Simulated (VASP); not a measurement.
# NbRu (Pm-3m) in VASP: a series of runs, part 3 of 3

VASP 6.6.1.

## 6. Electric field gradients, PBEsol (15.98 Å³/atom)

This run uses another cell than the first one, of 15.98 Å³/atom.

Input file INCAR:

```
  PREC = Accurate
  ENCUT = 520
  EDIFF = 1E-8
  ISMEAR = -1
  SIGMA = 0.03
  LREAL = F
  LASPH = T
  NELM = 100
  ALGO = Normal
  ISIF = 2
  LWAVE = F
  LCHARG = F
  GGA = PS
  LEFG = T
  NBANDS = 20
```

Input file KPOINTS:

```
Automatic mesh
0
Gamma
  11 11 11
```

Input file POSCAR:

```
NbRu
1.0
    3.1733510910      0.0000000000      0.0000000000
    0.0000000000      3.1733510910      0.0000000000
    0.0000000000      0.0000000000      3.1733510910
Nb Ru
1 1
Direct
    0.0000000000      0.0000000000      0.0000000000
    0.5000000000      0.5000000000      0.5000000000
```

Potentials or basis: VASP PAW PBE potentials, release 64 (Nb_sv, Ru_pv).

Command:

```sh
$ cat potpaw_PBE.64/Nb_sv/POTCAR potpaw_PBE.64/Ru_pv/POTCAR > POTCAR
$ mpirun -np 1 vasp_std > vasp.out
```

OUTCAR:

```text
PREC = Accurate
   ENCUT = 520
   EDIFF = 1E-8
   ISMEAR = -1
   LREAL = F
   LASPH = T
   NELM = 100
   ISIF = 2
   GGA = PS

 ion  position               nearest neighbor table
   1  0.000  0.000  0.000-   2 2.75   2 2.75   2 2.75   2 2.75   2 2.75   2 2.75   2 2.75   2 2.75

   2  0.500  0.500  0.500-   1 2.75   1 2.75   1 2.75   1 2.75   1 2.75   1 2.75   1 2.75   1 2.75

  LATTYP: Found a simple cubic cell.
 ALAT       =     3.1733510910

  Lattice vectors:

 A1 = (   3.1733510910,   0.0000000000,   0.0000000000)
 A2 = (   0.0000000000,   3.1733510910,   0.0000000000)
 A3 = (   0.0000000000,   0.0000000000,   3.1733510910)

Analysis of symmetry for initial positions (statically):
=====================================================================
 Subroutine PRICEL returns:
 Original cell was already a primitive cell.

 Routine SETGRP: Setting up the symmetry group for a
 simple cubic supercell.

 Subroutine GETGRP returns: Found 48 space group operations
 (whereof 48 operations were pure point group operations)
 out of a pool of 48 trial point group operations.

The static configuration has the point symmetry O_h .

Analysis of symmetry for dynamics (positions and initial velocities):
=====================================================================
 Subroutine PRICEL returns:
 Original cell was already a primitive cell.

 Routine SETGRP: Setting up the symmetry group for a
 simple cubic supercell.

 Subroutine GETGRP returns: Found 48 space group operations
 (whereof 48 operations were pure point group operations)
 out of a pool of 48 trial point group operations.

The dynamic configuration has the point symmetry O_h .

 Subroutine INISYM returns: Found 48 space group operations
 (whereof 48 operations are pure point group operations),
 and found     1 'primitive' translations

----------------------------------------------------------------------------------------

                                     Primitive cell

  volume of cell :      31.9561

  direct lattice vectors                    reciprocal lattice vectors
     3.173351091  0.000000000  0.000000000     0.315124287  0.000000000  0.000000000
     0.000000000  3.173351091  0.000000000     0.000000000  0.315124287  0.000000000
     0.000000000  0.000000000  3.173351091     0.000000000  0.000000000  0.315124287

  length of vectors
     3.173351091  3.173351091  3.173351091     0.315124287  0.315124287  0.315124287

  position of ions in fractional coordinates (direct lattice)
     0.000000000  0.000000000  0.000000000
     0.500000000  0.500000000  0.500000000

  ion indices of the primitive-cell ions
   primitive index   ion index
                 1           1
                 2           2

----------------------------------------------------------------------------------------

 KPOINTS: Automatic mesh

Automatic generation of k-mesh.
 Grid dimensions read from file:
 generate k-points for:   11   11   11

 Generating k-lattice:

[... 67 lines left out ...]
   ISIF   =      2    stress and relaxation
   ISYM   =      2    0-nonsym 1-usesym 2-fastsym
   POTIM  = 0.5000    time-step for ionic-motion
   TEBEG  =    0.0;   TEEND  =   0.0 temperature during run
   PSTRESS=    0.0 pullay stress
   NELECT =      27.0000    total number of electrons
   NUPDOWN=      -1.0000    fix difference up-down
   EMIN   =  10.00;   EMAX   =-10.00  energy-range for DOS
   EFERMI =   0.00;   METHOD = LEGACY
   ISMEAR =    -1;   SIGMA  =   0.03  broadening in eV -4-tet -1-fermi 0-gaus
   EFERMI_NEDOS =   21; number of points for ismear=-14 and -15
   IALGO  =     38    algorithm
   IMIX   =      4    mixing-type and parameters
     AMIX     =   0.40;   BMIX     =  1.00
     AMIX_MAG =   1.60;   BMIX_MAG =  1.00
  volume/ion in A,a.u.               =      15.98       107.83
  Fermi-wavevector in a.u.,A,eV,Ry     =   1.547669  2.924670 32.589736  2.395278
  Thomas-Fermi vector in A             =   2.652729
   LORBIT       =      0    0 simple, 1 ext, 2 COOP (PROOUT), +10 PAW based schemes
   GGA     = PS    functional components
   LHFCALC =     F    Hartree Fock is set to
   AEXX    =    0.0000 exact exchange contribution
   IVDW    =     0    specifies the selected vdW correction
   LEPSILON=     F    determine dielectric tensor
   LRPA    =     F    only Hartree local field effects (RPA)
 non-spin polarized calculation
  energy-cutoff  :      520.00
  volume of cell :       31.96
 maximum number of plane-waves:       882
 NGX is ok and might be reduce to    24
   NGX = 11   NGY = 11   NGZ = 11

 number of electron      26.9999995 magnetization

 Free energy of the ion-electron system (eV)
  ---------------------------------------------------
  ext. energy  EPLUGINS =         0.00000000
  ---------------------------------------------------
  free energy    TOTEN  =       -21.40533143 eV

  energy without entropy =      -21.39682434  energy(sigma->0) =      -21.40107788

 E-fermi :  12.3556     XC(G=0): -13.2890

 val. band max:       12.3555227373   @ k =   0.3636   0.1818   0.0000
 cond. band min:      12.3699997221   @ k =   0.4545   0.3636   0.3636
 fundamental gap:      0.0144769848
 Fermi energy:        12.3555606654

 k-point     1 :       0.0000    0.0000    0.0000
  band No.  band energies     occupation
      1     -43.1481      2.00000
      2     -30.6887      2.00000
      3     -30.6887      2.00000
      4     -30.6887      2.00000
      5     -19.0316      2.00000
      6     -19.0316      2.00000
[... 541 lines left out ...]
     19      18.4856      0.00000
     20      22.7751      0.00000

 [... further k-points ...]

------------------------ aborting loop because EDIFF is reached ----------------------------------------

  FORCE on cell =-STRESS in cart. coord.  units (eV):
  Direction    XX          YY          ZZ          XY          YZ          ZX
  --------------------------------------------------------------------------------------
  -------------------------------------------------------------------------------------
  Total       -1.5973508     -1.5973508     -1.5973508     -0.0000000      0.0000000      0.0000000
  in kB      -80.0859853    -80.0859853    -80.0859853     -0.0000000      0.0000000      0.0000000
  external PRESSURE =     -80.0859853 kB  Pullay stress =       0.0000000 kB

 VOLUME and BASIS-vectors are now :
 -----------------------------------------------------------------------------
  energy-cutoff  :      520.00
  volume of cell :       31.96
      direct lattice vectors                 reciprocal lattice vectors
     3.173351091  0.000000000  0.000000000     0.315124287  0.000000000  0.000000000
     0.000000000  3.173351091  0.000000000     0.000000000  0.315124287  0.000000000
     0.000000000  0.000000000  3.173351091     0.000000000  0.000000000  0.315124287

 POSITION                                       TOTAL-FORCE (eV/Angst)
 -----------------------------------------------------------------------------------
      0.00000      0.00000      0.00000         0.000000      0.000000      0.000000
      1.58668      1.58668      1.58668         0.000000      0.000000      0.000000
 -----------------------------------------------------------------------------------
    total drift:                                0.000000      0.000000     -0.000000

  FREE ENERGIE OF THE ION-ELECTRON SYSTEM (eV)
  ---------------------------------------------------
  free  energy   TOTEN  =       -21.4053314261 eV

  energy  without entropy=      -21.3968243396  energy(sigma->0) =      -21.40107788

 Electric field gradients (V/A^2)
---------------------------------------------------------------------
 ion       V_xx      V_yy      V_zz      V_xy      V_xz      V_yz
---------------------------------------------------------------------
   1       0.000     0.000    -0.000    -0.000    -0.000    -0.000
   2      -0.000    -0.000    -0.000    -0.000    -0.000    -0.000
---------------------------------------------------------------------

 Electric field gradients after diagonalization (V/A^2)
 (convention: |V_zz| > |V_xx| > |V_yy|)
----------------------------------------------------------------------
 ion       V_xx      V_yy      V_zz     asymmetry (V_yy - V_xx)/ V_zz
----------------------------------------------------------------------
   1       0.000     0.000    -0.000       0.514
   2      -0.000    -0.000    -0.000      -0.334
----------------------------------------------------------------------

           NMR quadrupolar parameters

 Cq : quadrupolar parameter    Cq=e*Q*V_zz/h
 eta: asymmetry parameters     (V_yy - V_xx)/ V_zz
 Q  : nuclear electric quadrupole moment in mb (millibarn)
----------------------------------------------------------------------
 ion       Cq(MHz)       eta       Q (mb)
----------------------------------------------------------------------
   1      -0.000       0.514       1.000
   2      -0.000      -0.334       1.000
----------------------------------------------------------------------
```

OSZICAR:

```text
N       E                     dE             d eps       ncg     rms          rms(c)
DAV:   1     0.291400073422E+03    0.29140E+03   -0.15772E+04  2240   0.142E+03
DAV:   2    -0.115148324456E+02   -0.30291E+03   -0.29540E+03  2452   0.500E+02
DAV:   3    -0.223105793900E+02   -0.10796E+02   -0.10325E+02  3456   0.870E+01
DAV:   4    -0.227414256033E+02   -0.43085E+00   -0.42714E+00  3060   0.136E+01
DAV:   5    -0.227569150615E+02   -0.15489E-01   -0.15484E-01  3332   0.238E+00    0.128E+01
DAV:   6    -0.215593868183E+02    0.11975E+01   -0.24333E+00  3096   0.147E+01    0.372E+00
DAV:   7    -0.215147529623E+02    0.44634E-01   -0.11689E+00  3716   0.740E+00    0.339E+00
DAV:   8    -0.214043884089E+02    0.11036E+00   -0.51027E-01  2724   0.428E+00    0.115E+00
DAV:   9    -0.214055213373E+02   -0.11329E-02   -0.27708E-02  2712   0.160E+00    0.129E-01
DAV:  10    -0.214053212210E+02    0.20012E-03   -0.17421E-03  3544   0.387E-01    0.317E-02
DAV:  11    -0.214053286925E+02   -0.74716E-05   -0.72933E-05  3280   0.866E-02    0.207E-02
DAV:  12    -0.214053318044E+02   -0.31119E-05   -0.15445E-05  3828   0.309E-02    0.756E-03
DAV:  13    -0.214053321599E+02   -0.35548E-06   -0.68635E-07  2800   0.769E-03    0.240E-03
DAV:  14    -0.214053314284E+02    0.73147E-06   -0.16346E-07  2944   0.522E-03    0.357E-04
DAV:  15    -0.214053314261E+02    0.23670E-08   -0.43031E-09  1780   0.686E-04
   1 F= -.21405331E+02 E0= -.21401078E+02  d E =-.850709E-02
```

It took 45 s on 1 thread of Intel Xeon 8259CL, shared host; peak memory 0.16 GiB.

What came out:

* Free energy: -21.4053 eV
* Pressure: -8.0 GPa
* Band gap on the k mesh: zero (an odd number of electrons rules out a gap without spin polarisation)
* Largest electric field gradient by atom: zero within the noise of the run

Levels at points of the mesh, in eV from the Fermi level:
| k point | band 11 | band 12 | band 13 | band 14 | band 15 | band 16 |
| --- | --- | --- | --- | --- | --- | --- |
| (0.00, 0.00, 0.00) | -2.29 | -2.29 | -2.29 | 0.83 | 0.83 | 3.42 |

Caveat: the cell stands under tension; the PAW data sets were made with another functional, which shifts forces and pressure a little.

## 7. Summary

| cell | gap on the mesh (eV) | pressure (GPa) |
| --- | --- | --- |
| a = 3.163 Å, 2 atoms | none | -5.7 |
| a = 3.184 Å, 2 atoms | none | -10.2 |
| a = 3.173 Å, 2 atoms | none | -8.0 |

Alike in all rows: task electric field gradients; level PBEsol; potentials or basis VASP PAW PBE potentials, release 64 (Nb_sv, Ru_pv); no spin polarisation; k mesh 11 × 11 × 11; cutoff (eV) 520; smearing fermi-dirac 0.03 eV.

Caveats: the cell stands under tension; the PAW data sets were made with another functional, which shifts forces and pressure a little.

Absolute energies hang on the potentials; compare differences alone.
